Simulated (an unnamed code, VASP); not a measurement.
# Cross-check of Te7Pd20 (R-3) between VASP and the unnamed code

Aim: how closely do two programs agree when they are given the same cell, functional and k mesh? Of the first pair: The structure shown is the start of the unnamed-code relaxation below; VASP solves that cell, so the two are compared at the walk's first step.

Calculated with the unnamed code; plane waves, with VASP 6.6.1 beside it; r2SCAN.

### Step 1. Set-up

It takes space group R-3 (No. 148, trigonal). The conventional cell has a = 11.950 Å, b = 11.950 Å, c = 11.281 Å, α = 90.00°, β = 90.00°, γ = 120.00°. Nearest to Te lie 12 Pd at 2.86 to 2.89 Å. Te has 10 Pd at 2.64 to 3.38 Å nearest. Nearest to Pd lie 3 Te at 2.68 Å and 7 Pd at 2.70 to 2.91 Å. Pd has 3 Te at 2.68 to 2.86 Å and 6 Pd at 2.85 to 2.96 Å nearest. Nearest to Pd lie 4 Te at 2.68 to 2.89 Å and 6 Pd at 2.84 to 2.96 Å. Nearest to Pd lie 4 Te at 2.64 to 3.38 Å and 9 Pd at 2.84 to 3.37 Å. Farther neighbours and most contacts between anions are not listed.

### Step 2. The unnamed code: relaxation, r2SCAN

The unnamed code runs on its default PAW (the set named soft_2) files.

The two programs are compared at the cell with which this relaxation starts, whose forces are those of its first step.

input.yaml reads:

```yaml
crystal:
  lattice:
    - [5.9748832, 3.4496004, 3.7602191]
    - [-5.9748832, 3.4496004, 3.7602191]
    - [0.0, -6.8992008, 3.7602191]
  atoms:
    - { symbol: Te, position: [1.0, 0.0, 0.0] }
    - { symbol: Te, position: [0.88102716, 0.4542055, 0.72281752] }
    - { symbol: Te, position: [0.72281752, 0.88102716, 0.4542055] }
    - { symbol: Te, position: [0.4542055, 0.72281752, 0.88102716] }
    - { symbol: Te, position: [0.11897284, 0.5457945, 0.27718248] }
    - { symbol: Te, position: [0.27718248, 0.11897284, 0.5457945] }
    - { symbol: Te, position: [0.5457945, 0.27718248, 0.11897284] }
    - { symbol: Pd, position: [0.38027049, 0.38027049, 0.38027049] }
    - { symbol: Pd, position: [0.61972951, 0.61972951, 0.61972951] }
    - { symbol: Pd, position: [0.32901763, 0.01174043, 0.22020626] }
    - { symbol: Pd, position: [0.22020626, 0.32901763, 0.01174043] }
    - { symbol: Pd, position: [0.01174043, 0.22020626, 0.32901763] }
    - { symbol: Pd, position: [0.67098237, 0.98825957, 0.77979374] }
    - { symbol: Pd, position: [0.77979374, 0.67098237, 0.98825957] }
    - { symbol: Pd, position: [0.98825957, 0.77979374, 0.67098237] }
    - { symbol: Pd, position: [0.14397032, 0.68277074, 0.98824474] }
    - { symbol: Pd, position: [0.98824474, 0.14397032, 0.68277074] }
    - { symbol: Pd, position: [0.68277074, 0.98824474, 0.14397032] }
    - { symbol: Pd, position: [0.85602968, 0.31722926, 0.01175526] }
    - { symbol: Pd, position: [0.01175526, 0.85602968, 0.31722926] }
    - { symbol: Pd, position: [0.31722926, 0.01175526, 0.85602968] }
    - { symbol: Pd, position: [0.68343832, 0.22323876, 0.4572817] }
    - { symbol: Pd, position: [0.4572817, 0.68343832, 0.22323876] }
    - { symbol: Pd, position: [0.22323876, 0.4572817, 0.68343832] }
    - { symbol: Pd, position: [0.31656168, 0.77676124, 0.5427183] }
    - { symbol: Pd, position: [0.5427183, 0.31656168, 0.77676124] }
    - { symbol: Pd, position: [0.77676124, 0.5427183, 0.31656168] }
basis:
  ecutwfc: 500
  xc_grid: 2
hamiltonian:
  xc: r2scan
kpoints:
  mp_grid: { grid: [5, 5, 5] }
scf:
  occupations: { method: fermi_dirac, width: 0.05 }
  max_iter: 150
output:
  forces: true
  stress: true
relax:
  f_tol: 0.01
  max_steps: 60
  cell: {}
checkpoint:
  write: "../r2scan.run"
  compress: false
  write_wavefunctions: false
  write_every: 100000
```

On the command line:

```console
dft run input.yaml --threads 4 --pin off --max-ram 5652MiB --backend cpu --events-out ev --progress --plain --runs-dir out
```

Numbers of over 12 decimals in the logs are rounded to 6 here.

Log:

```text
Engine: dft, aarch64-unknown-linux-gnu
Pseudopotentials: kind: paw
Pseudopotential: Te, paw, valence charge 16, recommended cutoff 500 eV (meta_gga), Te.paw
Pseudopotential: Pd, paw, valence charge 18, recommended cutoff 500 eV (meta_gga), Pd.paw
Functional definition: r2SCAN
  parameter k0 = 0.174
  parameter k1 = 0.065
  parameter a1 = 4.9479
  exchange = r2scan_x(k0 = k0, k1 = k1, a1 = a1)
  correlation = r2scan_c
Crystal: 27 atoms, lattice volume = 465.010 Å³
Basis set: ecut = 500 eV, 11791 PW (Γ), exchange–correlation on 120×120×120 points (8 copies of the dense FFT grid, shifted against one another)
Bands: 284, of which v1, the nominal top of the filled ones, is band 236 counted from 1 (235 counted from 0)
Symmetry: 6 space group operations
Space group: R-3 (ITA 148), of the structure as read, at distance tolerance 7.7e-5 Å
k-points: 23 of 125
Non-local potential: Te, projectors of the file, l = 0: 2, l = 1: 2, l = 2: 2, l = 3: 2
Non-local potential: Pd, projectors of the file, l = 0: 2, l = 1: 2, l = 2: 2, l = 3: 1
PAW form: soft (Blöchl's): semilocal exchange-correlation on the pseudo side does not see the compensation charge
PAW frozen core: Te, regenerated for the run's functional (the file was generated under x = pbe(κ = 0.804, μ = 0.219515), c = pbe(β = 0.066725))
PAW frozen core: Pd, regenerated for the run's functional (the file was generated under x = pbe(κ = 0.804, μ = 0.219515), c = pbe(β = 0.066725))
PAW one-centre angular grid: Te, 590 points (default); XC on 160 Gauss nodes
PAW one-centre angular grid: Pd, 590 points (default); XC on 160 Gauss nodes
Initial density: superposition of atomic densities (neutral atoms: chi_scale 0, normalization atom), corrected by the library's trained network
Initial wavefunctions: pseudopotential atomic-orbital guess
Functional: x = r2scan, c = r2scan; τ floored in thin density (d = 2e-4 eV/Å³)
SCF iter   1: F=—  HF=-188686.388940 eV  |F-HF|=—  |Δ(HF+E_count)|=         —  Δρ=1.46e-2  dr2=8.40e-1  dr2_τ=1.19e-1  ethr=1.77e-3  ⟨swp⟩=5.7  Hψ=24413  notcnv=0  defer=311
preconditioner: auto → Kerker (q_TF=auto, 2.735 Å⁻¹)  [metal: Δε(μ)=0.020 eV  Ē_g=9.019 eV  σ=0.050 eV  W_gap=0.10  n_scr=164 (ndim 8)  ℏωp=26.8 eV  f_vac=0.000  D(μ)=13.37/eV (n_scr^D=92)]
SCF iter   2: F=—  HF=-188686.463395 eV  |F-HF|=—  |Δ(HF+E_count)|=   7.45e-2  Δρ=6.81e-3  dr2=9.56e-2  dr2_τ=1.58e-2  ethr=1.78e-4  ⟨swp⟩=2.2  Hψ=9342  notcnv=0  defer=802
SCF iter   3: F=—  HF=-188686.471532 eV  |F-HF|=—  |Δ(HF+E_count)|=   8.14e-3  Δρ=2.81e-3  dr2=3.22e-2  dr2_τ=1.87e-3  ethr=2.02e-5  ⟨swp⟩=2.9  Hψ=11221  notcnv=0  defer=802
SCF iter   4: F=—  HF=-188686.472556 eV  |F-HF|=—  |Δ(HF+E_count)|=   1.02e-3  Δρ=7.60e-4  dr2=3.16e-3  dr2_τ=1.93e-4  ethr=6.82e-6  ⟨swp⟩=2.0  Hψ=8356  notcnv=0  defer=802
SCF iter   5: F=—  HF=-188686.473340 eV  |F-HF|=—  |Δ(HF+E_count)|=   7.84e-4  Δρ=4.47e-4  dr2=1.59e-3  dr2_τ=9.10e-5  ethr=6.69e-7  ⟨swp⟩=2.0  Hψ=10707  notcnv=0  defer=802
SCF iter   6: F=—  HF=-188686.473550 eV  |F-HF|=—  |Δ(HF+E_count)|=   2.10e-4  Δρ=1.01e-4  dr2=9.26e-5  dr2_τ=3.36e-6  ethr=3.38e-7  ⟨swp⟩=2.0  Hψ=8380  notcnv=0  defer=802
SCF iter   7: F=—  HF=-188686.473182 eV  |F-HF|=—  |Δ(HF+E_count)|=   3.68e-4  Δρ=7.04e-5  dr2=3.10e-5  dr2_τ=2.33e-6  ethr=1.96e-8  ⟨swp⟩=2.0  Hψ=8530  notcnv=0  defer=802
SCF iter   8: F=—  HF=-188686.473181 eV  |F-HF|=—  |Δ(HF+E_count)|=   1.50e-6  Δρ=3.20e-5  dr2=7.01e-6  dr2_τ=4.98e-7  ethr=6.57e-9  ⟨swp⟩=2.0  Hψ=10253  notcnv=0  defer=802
SCF iter   9: F=—  HF=-188686.473181 eV  |F-HF|=—  |Δ(HF+E_count)|=   3.65e-7  Δρ=8.40e-6  dr2=8.20e-7  dr2_τ=1.24e-8  ethr=1.48e-9  ⟨swp⟩=2.0  Hψ=7886  notcnv=0  defer=802
SCF iter  10: F=—  HF=-188686.473181 eV  |F-HF|=—  |Δ(HF+E_count)|=   2.34e-7  Δρ=3.64e-6  dr2=1.38e-7  dr2_τ=3.36e-9  ethr=1.74e-10  ⟨swp⟩=2.0  Hψ=8523  notcnv=0  defer=802
SCF iter  11: F=-188686.473181 eV  HF=-188686.473181 eV  |F-HF|=3.91e-8  |Δ(HF+E_count)|=   1.22e-8  Δρ=1.92e-6  dr2=4.55e-8  dr2_τ=1.75e-9  ethr=2.12e-11  ⟨swp⟩=4.0  Hψ=20055  notcnv=0
SCF 1 converged in 11 iterations: F = -188686.473181 eV  dr2 = 4.55e-8
  greatest PAW one-centre occupation: 1.004 electrons in one spin orbital (limit 2), on the Pd atom at site 14 (counted from 0), in its partial waves of l = 0
relax step   1: F+E_penalty+E_count = -188686.47318128 eV  Δ(F+E_penalty+E_count) = +0.000e0 eV  max|allowed force component| = 3.117e-2 eV/Å  Δτ_max = 0.0000 Å  P = -0.339 GPa  Ω = 465.010 Å³  (11 SCF iters, dr2 threshold 1.00e-7 eV, accepted)
[...]
relax step   7: F+E_penalty+E_count = -188686.49023834 eV  Δ(F+E_penalty+E_count) = -4.025e-4 eV  max|allowed force component| = 6.850e-3 eV/Å  Δτ_max = 0.0203 Å  P = +0.020 GPa  Ω = 464.717 Å³  energy of the carried Pulay correction = +3.651e-4 eV  (12 SCF iters, accepted)
[...]
relax step   8: F+E_penalty+E_count = -188686.48994656 eV  Δ(F+E_penalty+E_count) = +2.918e-4 eV  max|allowed force component| = 6.875e-3 eV/Å  Δτ_max = 0.0000 Å  P = +0.019 GPa  Ω = 464.717 Å³  stress off target by 2.44e-2 GPa  SCF on the basis re-selected at this cell (its energy is not comparable with the rows above)  (4 SCF iters)
basis re-selected at this cell: Δ(F+E_penalty+E_count) = +2.918e-4 eV, ΔP = -0.001 GPa vs the last step (what re-selecting the basis moved, of the pressure what is left beyond the Pulay correction that the steps carried, after the strain that the cell walked since its last selection, with what the two solves' SCF thresholds leave and, on support functions, any second-order correction that the steps lacked; it is no m [...]
SCF converged after 4 iterations
Free energy (F): -188686.489947 eV
Harris-Foulkes:  -188686.489947 eV  (|F-HF|=2.04e-10)
Internal energy: -188686.387135 eV  (E = F + TS)
E sigma→0 (E₀):  -188686.438541 eV
Entropy (-TS):   -0.102812 eV (-3.808 meV/atom)
Fermi energy:    17.972453 eV
--- Per-component energies (eV) ---
  E_band       = -4813.272482
  E_kinetic    = 11613.667143
  E_local      = -44468.645442  (includes V_loc(G=0)·N_el)
  E_nonlocal   = 2209.534590
  E_hartree    = 20312.275280
  E_xc         = -4016.057577
  E_vxc        = -5439.598650  (∫ρ·V_xc dr)
  E_paw        = -108280.553144  (= ΣΔE_a)
  E_vpaw       = -9743.739983  (= ΣTr[D̂ρ^β])
  E_aug_tail   = 0.001930  (compensation charges beyond the density's cutoff)
  E_vtau       = 390.956838  (kinetic-family band-sum trace: ∫τ·v_τ [+ j·A + Jᵃ·Aᵃ] dr)
  E_ewald      = -66049.562170
  E_core_change = -7.047743  (= ΣΔE_core)
  E_smearing   = -0.102812  (= −TS)
  E_closure    = 0.000000  (closes the sum)
  Σ components = -188686.489947   (vs F -188686.489947, Δ=0.00e0)
--- Forces (eV/Å), atoms counted from 1 ---
  atom   1  Te     0.00000000     0.00000000     0.00000000
  atom   2  Te     0.00515806    -0.00334883     0.00193355
  atom   3  Te     0.00032114     0.00614142     0.00193355
  atom   4  Te    -0.00547920    -0.00279259     0.00193355
  atom   5  Te    -0.00515806     0.00334883    -0.00193355
  atom   6  Te    -0.00032114    -0.00614142    -0.00193355
  atom   7  Te     0.00547920     0.00279259    -0.00193355
  atom   8  Pd    -0.00000000    -0.00000000    -0.00687504
  atom   9  Pd     0.00000000     0.00000000     0.00687504
  atom  10  Pd     0.00314388    -0.00040767     0.00002176
  atom  11  Pd    -0.00121889     0.00292652     0.00002176
  atom  12  Pd    -0.00192499    -0.00251884     0.00002176
  atom  13  Pd    -0.00314388     0.00040767    -0.00002176
  atom  14  Pd     0.00121889    -0.00292652    -0.00002176
  atom  15  Pd     0.00192499     0.00251884    -0.00002176
  atom  16  Pd     0.00137332    -0.00073974     0.00095260
  atom  17  Pd    -0.00004603     0.00155920     0.00095260
  atom  18  Pd    -0.00132729    -0.00081946     0.00095260
  atom  19  Pd    -0.00137332     0.00073974    -0.00095260
  atom  20  Pd     0.00004603    -0.00155920    -0.00095260
  atom  21  Pd     0.00132729     0.00081946    -0.00095260
  atom  22  Pd    -0.00096123    -0.00269626    -0.00150073
  atom  23  Pd     0.00281565     0.00051568    -0.00150073
  atom  24  Pd    -0.00185441     0.00218058    -0.00150073
  atom  25  Pd     0.00096123     0.00269626     0.00150073
  atom  26  Pd    -0.00281565    -0.00051568     0.00150073
  atom  27  Pd     0.00185441    -0.00218058     0.00150073
  max |Σ_I F_I| component: 5.64e-18 eV/Å
--- Stress (GPa, compression-positive) ---
        0.016274       0.000000       0.000000
       -0.000000       0.016274       0.000000
        0.000000       0.000000       0.024442
  P = ⅓ Tr σ = 0.0190 GPa (0.190 kbar)
--- Relaxed structure (7 steps of the walk, 6 accepted, 1 SCFs on fresh bases) ---
  F+E_penalty+E_count = -188686.48994656 eV   max|allowed force component| = 6.875e-3 eV/Å   (the final SCF, on the basis selected at the relaxed cell)
  cell:  # Å, volume = 464.7166 Å³
    - [5.980406, 3.452789, 3.750906]
    - [-5.980406, 3.452789, 3.750906]
    - [-1.2284109588459463e-19, -6.905578, 3.750906]
  atoms:
    - { symbol: Te, position: [1.0, -5.551115123125783e-17, 0.0] }
    - { symbol: Te, position: [0.883711, 0.454350, 0.718753] }
    - { symbol: Te, position: [0.718753, 0.883711, 0.454350] }
    - { symbol: Te, position: [0.454350, 0.718753, 0.883711] }
    - { symbol: Te, position: [0.116289, 0.545650, 0.281247] }
    - { symbol: Te, position: [0.281247, 0.116289, 0.545650] }
    - { symbol: Te, position: [0.545650, 0.281247, 0.116289] }
    - { symbol: Pd, position: [0.378757, 0.378757, 0.378757] }
    - { symbol: Pd, position: [0.621243, 0.621243, 0.621243] }
    - { symbol: Pd, position: [0.316571, 0.00778421, 0.213667] }
    - { symbol: Pd, position: [0.213667, 0.316571, 0.00778421] }
    - { symbol: Pd, position: [0.00778421, 0.213667, 0.316571] }
    - { symbol: Pd, position: [0.683429, 0.992216, 0.786333] }
    - { symbol: Pd, position: [0.786333, 0.683429, 0.992216] }
    - { symbol: Pd, position: [0.992216, 0.786333, 0.683429] }
    - { symbol: Pd, position: [0.141888, 0.669285, 0.987373] }
    - { symbol: Pd, position: [0.987373, 0.141888, 0.669285] }
    - { symbol: Pd, position: [0.669285, 0.987373, 0.141888] }
    - { symbol: Pd, position: [0.858112, 0.330715, 0.012627] }
    - { symbol: Pd, position: [0.012627, 0.858112, 0.330715] }
    - { symbol: Pd, position: [0.330715, 0.012627, 0.858112] }
    - { symbol: Pd, position: [0.683977, 0.228006, 0.450387] }
    - { symbol: Pd, position: [0.450387, 0.683977, 0.228006] }
    - { symbol: Pd, position: [0.228006, 0.450387, 0.683977] }
    - { symbol: Pd, position: [0.316023, 0.771994, 0.549613] }
    - { symbol: Pd, position: [0.549613, 0.316023, 0.771994] }
    - { symbol: Pd, position: [0.771994, 0.549613, 0.316023] }
```

Wall time 40 min (4 threads of Arm Neoverse N1, shared host).

In the SCF lines HF is the Harris–Foulkes energy and dr2 the Hartree energy of the density residual, in eV; the loop may stop once dr2 is under the threshold and the program's other checks hold. Hψ counts applications of the Hamiltonian.

(Continued in part 2 of 3.)

[Lines on the potential files, build, host, timing and source positions are cut from VASP's logs without a mark.]

[Logs are printed without paths, hosts, clocks, repeated set-up lines and the standing remarks that a program may print on its own settings, such as how far it seeks lower states.]

[Hosts, paths, dates, database ids (printed as entryN), source tags and the programs' standing remarks are cut or masked in the printed files.]

[VASP runs that did not converge can be left out without a line of their own.]
